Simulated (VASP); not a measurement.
# Native point defects of InSe, part 5 of 12

Aim: formation energies of the vacancies and antisites of InSe, in the two limits of its composition. The start is a cell from a database of measured crystal structures.

VASP 6.6.1, plane waves and PAW; the level of theory is named at each step.

So far. Step 5 (Reference In): The run ended after 8 ionic steps, 0.002 eV below its first step, once forces and stress met EDIFFG = -0.02. Step 5 (Reference In): Energy at zero smearing: -2.97124 eV.

The database entry behind the starting cell differs from later determinations by our own check (c about 1.7 % long), so it need not match the best structure at ambient conditions.

### Step 6. Reference Se

This step: PBEsol; plane waves and PAW (Se) (VASP 6.6.1).

System of this step: Se. It takes space group P3_121 (No. 152, trigonal). Conventional cell: a = 4.505 Å, b = 4.505 Å, c = 4.979 Å, α = 90.00°, β = 90.00°, γ = 120.00°. Nearest to Se lie 2 Se at 2.38 Å.

The reference for Se is its crystal, relaxed at the cutoff of the large cell.

INCAR

```
SYSTEM = Se
PREC = Normal
ENCUT = 300
EDIFF = 1E-05
NELM = 120
ISMEAR = 0
SIGMA = 0.1
LREAL = Auto
ALGO = Fast
GGA = PS
NBANDS = 15
LORBIT = 11
LWAVE = .FALSE.
LCHARG = .FALSE.
KPAR = 8
IBRION = 2
NSW = 25
ISIF = 3
EDIFFG = -0.02
POTIM = 0.4
```

POSCAR

```
Se
1.0
    4.5048207049      0.0000000000      0.0000000000
   -2.2524103524      3.9012891699      0.0000000000
    0.0000000000      0.0000000000      4.9787963167
Se
3
Direct
    0.2178929800      0.0000000000      0.3333333300
    0.0000000000      0.2178929800      0.6666666700
    0.7821070200      0.7821070200      0.0000000000
```

KPOINTS

```
Automatic mesh
0
Gamma
7 7 6
0 0 0
```

PAW data sets: Se (PBE family, release 64).

The run is started by

```
mpirun -np 8 vasp_std
```

The log of the run:

```text
[banner, memory and clock lines left out]
running    8 mpi-ranks, on    1 nodes
 distrk:  each k-point on    1 cores,    8 groups
 distr:  one band on    1 cores,    1 groups

 POSCAR found type information on POSCAR Se
 POSCAR found :  1 types and       3 ions
 [... a notice as in an earlier step ...]

 [... a notice as in an earlier step ...]

 [... a notice as in an earlier step ...]

 LDA part: xc-table for (Slater+PW92), standard interpolation
 POSCAR, INCAR and KPOINTS ok, starting setup
 FFT: planning ... GRIDC
 FFT: planning ... GRID_SOFT
 FFT: planning ... GRID
 WAVECAR not read
 entering main loop
       N       E                     dE             d eps       ncg     rms          rms(c)
DAV:   1     0.613584892482E+02    0.61358E+02   -0.52524E+03  1200   0.637E+02
DAV:   2    -0.772800234982E+01   -0.69086E+02   -0.66274E+02  1613   0.136E+02
DAV:   3    -0.115202390360E+02   -0.37922E+01   -0.37810E+01  1410   0.368E+01
DAV:   4    -0.115448072236E+02   -0.24568E-01   -0.24562E-01  1613   0.353E+00
DAV:   5    -0.115450035490E+02   -0.19633E-03   -0.19632E-03  1452   0.298E-01    0.681E+00
RMM:   6    -0.114564767546E+02    0.88527E-01   -0.38551E-02  1200   0.115E+00    0.408E+00
RMM:   7    -0.114231649150E+02    0.33312E-01   -0.78311E-02  1222   0.178E+00    0.202E-01
RMM:   8    -0.114224961943E+02    0.66872E-03   -0.63991E-03  1200   0.551E-01    0.487E-02
RMM:   9    -0.114225660955E+02   -0.69901E-04   -0.52786E-04  1200   0.170E-01    0.362E-02
RMM:  10    -0.114225809828E+02   -0.14887E-04   -0.83494E-05  1187   0.655E-02    0.128E-02
RMM:  11    -0.114225816683E+02   -0.68543E-06   -0.22039E-05   908   0.303E-02
   1 F= -.11422582E+02 E0= -.11422582E+02  d E =-.114226E+02
 curvature:   0.00 expect dE= 0.000E+00 dE for cont linesearch  0.000E+00
 trial: gam= 0.00000 g(F)=  0.449E-02 g(S)=  0.700E-02 ort = 0.000E+00 (trialstep = 0.100E+01)
 search vector abs. value=  0.115E-01
 bond charge predicted
       N       E                     dE             d eps       ncg     rms          rms(c)
DAV:   1    -0.114478606489E+02   -0.25280E-01   -0.53147E-01  1228   0.391E+00    0.511E-01
RMM:   2    -0.114372137247E+02    0.10647E-01   -0.19674E-02  1200   0.815E-01    0.267E-01
RMM:   3    -0.114337345036E+02    0.34792E-02   -0.12897E-02  1200   0.586E-01    0.862E-02
RMM:   4    -0.114338227998E+02   -0.88296E-04   -0.84865E-04  1200   0.198E-01    0.563E-02
RMM:   5    -0.114338424279E+02   -0.19628E-04   -0.14594E-04  1200   0.755E-02    0.247E-02
RMM:   6    -0.114338453835E+02   -0.29556E-05   -0.19496E-05   910   0.299E-02
   2 F= -.11433845E+02 E0= -.11433845E+02  d E =-.112637E-01
[... from here on, the cycles between the ionic steps are left out ...]
   3 F= -.11463797E+02 E0= -.11463797E+02  d E =-.412156E-01
   4 F= -.11490671E+02 E0= -.11490671E+02  d E =-.680895E-01
   5 F= -.11494174E+02 E0= -.11494174E+02  d E =-.350280E-02
   6 F= -.11503655E+02 E0= -.11503655E+02  d E =-.129834E-01
   7 F= -.11518061E+02 E0= -.11518061E+02  d E =-.273899E-01
   8 F= -.11530081E+02 E0= -.11530081E+02  d E =-.394097E-01
   9 F= -.11536756E+02 E0= -.11536756E+02  d E =-.667540E-02
  10 F= -.11543516E+02 E0= -.11543516E+02  d E =-.134353E-01
  11 F= -.11543514E+02 E0= -.11543514E+02  d E =-.134333E-01
  12 F= -.11543526E+02 E0= -.11543526E+02  d E =-.134450E-01
  13 F= -.11544359E+02 E0= -.11544359E+02  d E =-.833018E-03
  14 F= -.11546429E+02 E0= -.11546429E+02  d E =-.290353E-02
  15 F= -.11548648E+02 E0= -.11548648E+02  d E =-.512250E-02
  16 F= -.11548809E+02 E0= -.11548809E+02  d E =-.528268E-02
  17 F= -.11549054E+02 E0= -.11549054E+02  d E =-.245602E-03
  18 F= -.11549136E+02 E0= -.11549136E+02  d E =-.327748E-03
  19 F= -.11549274E+02 E0= -.11549274E+02  d E =-.137623E-03
  20 F= -.11549611E+02 E0= -.11549611E+02  d E =-.475232E-03
 curvature:  -2.13 expect dE=-0.603E-03 dE for cont linesearch -0.188E-03
 ZBRENT: increasing intervall
 opt :   2.7621  next Energy=   -11.550046 (dE=-0.910E-03)
 bond charge predicted
       N       E                     dE             d eps       ncg     rms          rms(c)
DAV:   1    -0.115529188987E+02   -0.33093E-02   -0.18157E-01  1228   0.235E+00    0.279E-01
RMM:   2    -0.115507600077E+02    0.21589E-02   -0.70653E-03  1200   0.520E-01    0.145E-01
RMM:   3    -0.115498797214E+02    0.88029E-03   -0.25886E-03  1200   0.285E-01    0.545E-02
RMM:   4    -0.115498875773E+02   -0.78560E-05   -0.27946E-04  1200   0.108E-01    0.297E-02
RMM:   5    -0.115498915639E+02   -0.39865E-05   -0.25034E-05   942   0.335E-02
  21 F= -.11549892E+02 E0= -.11549892E+02  d E =-.755314E-03
 curvature:  -4.92 expect dE=-0.148E-03 dE for cont linesearch -0.236E-05
 trial: gam=-0.07001 g(F)=  0.588E-05 g(S)=  0.242E-04 ort = 0.279E-04 (trialstep = 0.773E+00)
 search vector abs. value=  0.341E-04
 reached required accuracy - stopping structural energy minimisation
```

Wall time 25 s (8 MPI ranks of AMD EPYC 7R43, shared host); peak memory 0.98 GiB.

Parts of OUTCAR (step 6):

```text
   k-points           NKPTS =     40   k-points in BZ     NKDIM =     40   number of bands    NBANDS=     15

   ENCUT  =  300.0 eV  22.05 Ry    4.70 a.u.   6.36  6.36  7.03*2*pi/ulx,y,z

   NELECT =      18.0000    total number of electrons

 E-fermi :   4.1844

 k-point     1 :       0.0000    0.0000    0.0000
  band No.  band energies     occupation
    ...
      5       0.3860      2.00000
      6       0.3860      2.00000
      7       1.9237      2.00000
      8       1.9237      2.00000
      9       3.2489      2.00000
     10       5.1990      0.00000
     11       5.1990      0.00000
     12       5.8470      0.00000
     13      10.0529      0.00000
     14      10.0529      0.00000
    ...

  Total        0.0003510      0.0003510     -0.0433555      0.0000000      0.0000000     -0.0000000
  in kB        0.0078172      0.0078172     -0.9655099      0.0000000      0.0000000     -0.0000000
  external PRESSURE =      -0.3166251 kB  Pullay stress =       0.0000000 kB

 POSITION                                       TOTAL-FORCE (eV/Angst)
 -----------------------------------------------------------------------------------
      1.00554     -0.00000      1.71563         0.007128     -0.000000      0.000000
      3.51478      0.87082      3.43125        -0.003564      0.006173     -0.000000
      1.50601      2.60848      0.00000        -0.003564     -0.006173     -0.000000
 -----------------------------------------------------------------------------------
    total drift:                                0.000002     -0.000005      0.000000

  FREE ENERGIE OF THE ION-ELECTRON SYSTEM (eV)
  ---------------------------------------------------
  free  energy   TOTEN  =       -11.5498915639 eV

  energy  without entropy=      -11.5498915638  energy(sigma->0) =      -11.54989156

[... 1 part as in an earlier step ...]

[... 15 further parts left out ...]
```

After so large a change of volume the plane waves of the start cell no longer fit, so the final stress carries a basis-set error. The run keeps the 6 symmetry operations of its start, so it cannot find a distortion of lower symmetry.

Relaxation path:

```tsv
step	energy less that of the first step (eV)	largest force (eV/Å)	pressure (GPa)	volume (Å³)
1	0.0000	0.1970	-0.69	87.50
2	-0.0113	0.2192	-0.54	86.23
3	-0.0412	0.3040	0.13	82.49
4	-0.0681	0.4987	2.36	75.29
5	-0.0716	0.4769	2.30	75.07
6	-0.0811	0.4110	2.13	74.42
7	-0.0955	0.2954	2.01	73.13
8	-0.1075	0.1190	1.97	70.55
9	-0.1142	0.0677	1.34	71.23
10	-0.1209	0.0544	0.00	72.85
11	-0.1209	0.0648	-0.17	73.00
12	-0.1209	0.0618	-0.14	72.96
13	-0.1218	0.0519	-0.13	72.94
14	-0.1238	0.0243	-0.09	72.90
15	-0.1261	0.0279	0.00	72.80
16	-0.1262	0.0472	0.02	72.77
17	-0.1265	0.0265	-0.12	72.78
18	-0.1266	0.0055	-0.27	72.80
19	-0.1267	0.0066	-0.24	72.72
20	-0.1270	0.0071	-0.19	72.46
21	-0.1273	0.0071	-0.03	71.94
```

```tsv
conventional cell, symmetrised	before	after	change
a (Å)	4.505	4.018	-10.8 %
b (Å)	4.505	4.018	-10.8 %
c (Å)	4.979	5.147	+3.4 %
volume (Å³/atom)	29.17	23.98	-17.8 %
```

The atoms that moved most (Å, as changes of fractional coordinates times the final cell):

```tsv
atom	dx	dy	dz	length
Se2	-0.065	0.113	0.000	0.130
Se1	0.130	0.000	0.000	0.130
Se3	-0.065	-0.113	0.000	0.130
```

Final coordinates:

```
Se
1.0
     4.01755    0.00000    0.00000
    -2.00878    3.47930    0.00000
     0.00000    0.00000    5.14688
Se
3
Direct
  0.25029 0.00000 0.33333
  0.00000 0.25029 0.66667
  0.74971 0.74971 0.00000
```

This step gave:

| Quantity | Value |
| --- | --- |
| electronic cycles | 108 |
| electrons | 18 |
| free energy (TOTEN) | -11.55 eV |
| Fermi energy | 4.184 eV |
| labelled metallic, from the levels on this mesh | no |
| gap on the k-mesh | 0.8807 eV |
| least direct gap on the k-mesh | 1.069 eV |

The run ended after 21 ionic steps, 0.127 eV below its first step, once forces and stress met EDIFFG = -0.02.

Energy at zero smearing: -11.54989 eV.

### Step 7. The defect cell, 31 atoms, charge 0, defect In vacancy

This step: PBEsol, spin-polarised, with small moments to start from; plane waves and PAW (In, Se) (VASP 6.6.1).

System of this step: In15Se16. The cell holds 31 atoms: 15 In and 16 Se. Cell: a = 8.057 Å, b = 8.057 Å, c = 17.014 Å, α = 90.0°, β = 90.0°, γ = 120.0°. It derives from InSe. Nearest the centre at fractional (0.333, 0.167, 0.831): Se20 at 2.62 Å, Se22 at 2.65 Å, Se21 at 2.71 Å, In8 at 2.76 Å, In2 at 4.03 Å, In1 at 4.03 Å, In3 at 4.03 Å, Se24 at 4.45 Å.

Atoms within 3.3 Å of the defect's centre start slightly displaced, with symmetry off, so that a distortion can develop. The atoms relax at the host's fixed cell.

INCAR

```
SYSTEM = In15Se16
PREC = Normal
ENCUT = 300
EDIFF = 1E-05
NELM = 120
ISMEAR = 0
SIGMA = 0.05
LREAL = Auto
ALGO = Fast
GGA = PS
ISPIN = 2
MAGMOM = 0 0 0 0 0 0 0 0.6 0 0 0 0 0 0 0 0 0 0 0 0.6 0.6 0.6 0 0 0 0 0 0 0 0 0
LORBIT = 11
LWAVE = True
LCHARG = .TRUE.
NCORE = 8
IBRION = 2
NSW = 50
ISIF = 2
EDIFFG = -0.03
POTIM = 0.4
MAXMIX = 40
ISYM = 0
```

POSCAR

```
In15Se16
1.0
    8.0572075968      0.0000000000      0.0000000000
   -4.0286037984      6.9777464624      0.0000000000
    0.0000000000      0.0000000000     17.0140360012
In Se
15 16
Direct
    0.3333333300      0.6666666700      0.8314070600
    0.8333333300      0.1666666700      0.8314070600
    0.8333333300      0.6666666700      0.8314070600
    0.1666666700      0.3333333300      0.3314070600
    0.1666666700      0.8333333300      0.3314070600
    0.6666666700      0.3333333300      0.3314070600
    0.6666666700      0.8333333300      0.3314070600
    0.3369912300      0.1638067400      0.6692127400
    0.3333333300      0.6666666700      0.6685929400
    0.8333333300      0.1666666700      0.6685929400
    0.8333333300      0.6666666700      0.6685929400
    0.1666666700      0.3333333300      0.1685929400
    0.1666666700      0.8333333300      0.1685929400
    0.6666666700      0.3333333300      0.1685929400
    0.6666666700      0.8333333300      0.1685929400
    0.3333333300      0.1666666700      0.4070062300
    0.3333333300      0.6666666700      0.4070062300
    0.8333333300      0.1666666700      0.4070062300
    0.8333333300      0.6666666700      0.4070062300
    0.1667128100      0.3282423600      0.9058394900
    0.1625269400      0.8283039100      0.9100731700
    0.6655273900      0.3347477000      0.9065503100
    0.6666666700      0.8333333300      0.9070062300
    0.3333333300      0.1666666700      0.0929937700
    0.3333333300      0.6666666700      0.0929937700
    0.8333333300      0.1666666700      0.0929937700
    0.8333333300      0.6666666700      0.0929937700
    0.1666666700      0.3333333300      0.5929937700
    0.1666666700      0.8333333300      0.5929937700
    0.6666666700      0.3333333300      0.5929937700
    0.6666666700      0.8333333300      0.5929937700
```

KPOINTS

```
Automatic mesh
0
Gamma
2 2 1
0 0 0
```

PAW data sets: In and Se (PBE family, release 64).

The run is started by

```
mpirun -np 8 vasp_std
```

The log of the run:

```text
[banner, memory and clock lines left out]
running    8 mpi-ranks, on    1 nodes
[...]
[... a notice as in an earlier step ...]

 [... a notice as in an earlier step ...]

 LDA part: xc-table for (Slater+PW92), standard interpolation
 POSCAR, INCAR and KPOINTS ok, starting setup
[...]
entering main loop
       N       E                     dE             d eps       ncg     rms          rms(c)
DAV:   1     0.598698874264E+03    0.59870E+03   -0.36738E+04  1392   0.827E+02
DAV:   2    -0.489895284751E+02   -0.64769E+03   -0.62363E+03  1716   0.168E+02
DAV:   3    -0.119317192304E+03   -0.70328E+02   -0.69489E+02  1592   0.611E+01
DAV:   4    -0.121386073352E+03   -0.20689E+01   -0.20498E+01  1728   0.109E+01
[...]
RMM:  18    -0.117242730800E+03   -0.21991E-04   -0.42615E-05  1057   0.104E-02    0.119E-02
RMM:  19    -0.117242743093E+03   -0.12293E-04   -0.19065E-05   848   0.702E-03    0.596E-03
RMM:  20    -0.117242745810E+03   -0.27167E-05   -0.93571E-06   723   0.485E-03
   1 F= -.11724275E+03 E0= -.11723652E+03  d E =-.117243E+03  mag=     1.1188
[... from here on, the cycles between the ionic steps are left out ...]
   2 F= -.11732424E+03 E0= -.11731943E+03  d E =-.814974E-01  mag=     1.0069
   5 F= -.11744656E+03 E0= -.11744177E+03  d E =-.718862E-01  mag=     0.9994
   9 F= -.11755019E+03 E0= -.11754085E+03  d E =-.100621E+00  mag=     0.9988
  13 F= -.11763123E+03 E0= -.11762589E+03  d E =-.274725E-01  mag=     1.0007
  17 F= -.11766625E+03 E0= -.11766026E+03  d E =-.290431E-01  mag=     0.9964
  21 F= -.11767945E+03 E0= -.11767381E+03  d E =-.481099E-02  mag=     0.9969
  25 F= -.11769019E+03 E0= -.11768625E+03  d E =-.685156E-02  mag=     0.9681
  29 F= -.11771823E+03 E0= -.11771067E+03  d E =-.768913E-02  mag=     0.4843
  33 F= -.11775187E+03 E0= -.11774582E+03  d E =-.178531E-01  mag=     0.4019
  37 F= -.11776204E+03 E0= -.11775761E+03  d E =-.970595E-02  mag=     0.4466
  41 F= -.11778912E+03 E0= -.11778627E+03  d E =-.192175E-01  mag=     0.4509
  45 F= -.11780358E+03 E0= -.11780012E+03  d E =-.106570E-01  mag=     0.4460
  49 F= -.11781637E+03 E0= -.11781296E+03  d E =-.619272E-02  mag=     0.4548
  50 F= -.11781930E+03 E0= -.11781583E+03  d E =-.292553E-02  mag=     0.4572
 trial-energy change:   -0.002926  1 .order   -0.002860   -0.003767   -0.001952
 step:   3.6123(harm=  4.2233)  dis= 0.01381  next Energy=  -117.820087 (dE=-0.371E-02)
 writing wavefunctions
```

The job ended after 14 min (8 MPI ranks; peak memory 1.1 GiB).

Parts of OUTCAR (step 7):

```text
 spin component 1
 k-point     1 :       0.0000    0.0000    0.0000
  band No.  band energies     occupation
    ...
     66       1.1505      1.00000
     67       1.3348      1.00000
     68       1.5131      1.00000
     69       1.8651      1.00000
     70       2.0018      1.00000
     71       2.3592      0.12941
     72       2.6420      0.00000
     73       2.9895      0.00000
     74       3.3548      0.00000
     75       3.5693      0.00000
    ...

 k-point     2 :       0.5000    0.0000    0.0000
  band No.  band energies     occupation
    ...
     67       1.4229      1.00000
     68       1.5653      1.00000
     69       1.7125      1.00000
     70       2.0448      1.00000
     71       2.2775      0.88165
     72       3.7169      0.00000
     73       4.1589      0.00000
     74       4.2006      0.00000
     75       4.2269      0.00000
     76       4.2373      0.00000
    ...

  Total        2.7139658      1.0645035     -3.3323148      0.0927246     -0.6382029      0.0923960
  in kB        4.5457743      1.7829969     -5.5814819      0.1553096     -1.0689620      0.1547593
  external PRESSURE =       0.2490964 kB  Pullay stress =       0.0000000 kB

 POSITION                                       TOTAL-FORCE (eV/Angst)
 -----------------------------------------------------------------------------------
     -0.04880      4.57830     14.41558        -0.000253     -0.035647      0.026935
      6.07115      1.15785     14.44782         0.019144     -0.038533     -0.024735
      4.12195      4.57495     14.44969        -0.002427     -0.026131     -0.000693
     -0.01030      2.33756      5.64245         0.004550      0.003853      0.006516
     -2.01931      5.80624      5.62828        -0.003426      0.007333     -0.005276
      4.02847      2.33674      5.64096        -0.004607     -0.003254     -0.004891
      2.01207      5.81503      5.61781         0.002578      0.005896      0.015020
      1.97788      1.29602     10.60596         0.007379      0.017159     -0.046018
      0.06471      4.82008     11.62703        -0.008999      0.003449      0.030093
      6.03433      1.10128     11.58758        -0.009642      0.024339      0.027726
      3.95483      4.81256     11.65538         0.015433     -0.009849      0.010205
      0.00769      2.32386      2.86058        -0.000650      0.005491      0.008437
     -2.01713      5.82487      2.83863        -0.002620     -0.002285      0.024504
      4.01508      2.32547      2.85426        -0.007691      0.004375      0.027069
[...]
-----------------------------------------------------------------------------------
    total drift:                                0.018368     -0.016477     -0.003137

  FREE ENERGIE OF THE ION-ELECTRON SYSTEM (eV)
  ---------------------------------------------------
  free  energy   TOTEN  =      -117.8192987300 eV

  energy  without entropy=     -117.8123712024  energy(sigma->0) =     -117.81583497

 magnetization (x)
# of ion       s       p       d       tot
------------------------------------------
    1       -0.001  -0.001   0.002   0.000
    2       -0.002   0.010   0.008   0.016
    3       -0.001  -0.001   0.002   0.000
    4        0.000   0.001   0.000   0.001
    5        0.000   0.001   0.000   0.001
    6        0.000   0.001   0.000   0.001
    7        0.000   0.001   0.000   0.001
    8        0.000  -0.001   0.000   0.000
    9        0.003   0.002   0.000   0.005
   10        0.037   0.032   0.001   0.070
   11        0.003   0.002   0.000   0.005
   12       -0.000   0.001   0.000   0.001
   13        0.000   0.000   0.000   0.001
[...]
--------------------------------------------------
tot          0.044   0.260   0.015   0.319

[... 3 parts as in an earlier step ...]

[... 14 further parts left out ...]
[key lines of the parts left out:]
E-fermi :   2.3193
```

Step by step (22 of 50):

```tsv
step	energy less that of the first step (eV)	largest force (eV/Å)
1	0.0000	0.6954
3	-0.1319	0.3155
6	-0.2068	0.3807
8	-0.2806	0.3052
10	-0.3100	0.2780
13	-0.3885	0.2527
15	-0.4141	0.1446
17	-0.4235	0.1138
20	-0.4364	0.0615
22	-0.4396	0.0661
24	-0.4423	0.1048
27	-0.4678	0.3129
29	-0.4755	0.3235
31	-0.4913	0.3388
34	-0.5096	0.2468
36	-0.5253	0.2102
38	-0.5272	0.1942
41	-0.5464	0.2893
43	-0.5582	0.0881
45	-0.5608	0.1148
48	-0.5716	0.0682
50	-0.5766	0.0675
```

The atoms that moved most (Å):

```tsv
atom	dx	dy	dz	length
Se20	0.392	-0.268	-0.710	0.854
In8	-0.077	0.153	-0.780	0.799
Se22	-0.313	-0.296	-0.589	0.730
In11	-0.074	0.161	0.280	0.331
In3	0.093	-0.077	0.304	0.327
In9	0.065	0.168	0.252	0.309
In2	0.028	-0.005	0.302	0.304
Se28	-0.194	0.208	0.068	0.293
```

The relaxed structure:

```xyz
31
Lattice="8.0572 0.0000 0.0000 -4.0286 6.9777 0.0000 0.0000 0.0000 17.0140" Properties=species:S:1:pos:R:3 pbc="T T T"
In   -0.0488    4.5783   14.4156
In    6.0712    1.1579   14.4478
In    4.1219    4.5750   14.4497
In   -0.0103    2.3376    5.6424
In   -2.0193    5.8062    5.6283
In    4.0285    2.3367    5.6410
In    2.0121    5.8150    5.6178
In    1.9779    1.2960   10.6060
In    0.0647    4.8201   11.6270
In    6.0343    1.1013   11.5876
In    3.9548    4.8126   11.6554
In    0.0077    2.3239    2.8606
In   -2.0171    5.8249    2.8386
In    4.0151    2.3255    2.8543
In    2.0125    5.8010    2.8414
Se    2.0091    1.1625    6.9373
Se    0.0010    4.6638    6.9278
Se    6.0384    1.1578    6.9215
Se    4.0217    4.6612    6.9300
Se    0.4132    2.0221   14.7020
Se   -1.9843    5.7578   15.6407
Se    3.7009    2.0400   14.8348
Se    2.0298    5.7494   15.5931
Se    2.0108    1.1704    1.5564
Se   -0.0076    4.6464    1.5706
Se    6.0413    1.1661    1.5876
Se    4.0315    4.6480    1.5667
Se   -0.1943    2.5343   10.1570
Se   -2.0257    5.7646   10.1671
Se    4.1685    2.5142   10.1919
Se    2.0178    5.8299   10.1159
```

The run used up its steps with a largest force of 0.07 eV/Å at its last finished step, so it is continued.

[end of part 5 of 12]

[Lines on the potential files, build, host, timing and source positions are cut from VASP's logs without a mark.]

[Logs are printed without paths, hosts, clocks, repeated set-up lines and the standing remarks that a program may print on its own settings, such as how far it seeks lower states.]

[Hosts, paths, dates, database ids (printed as entryN), source tags and the programs' standing remarks are cut or masked in the printed files.]

[In band tables of VASP the shares of atoms and orbitals are scaled to a sum of 1 inside the atoms' spheres.]

[Runs that stopped without an error message from VASP are left out.]
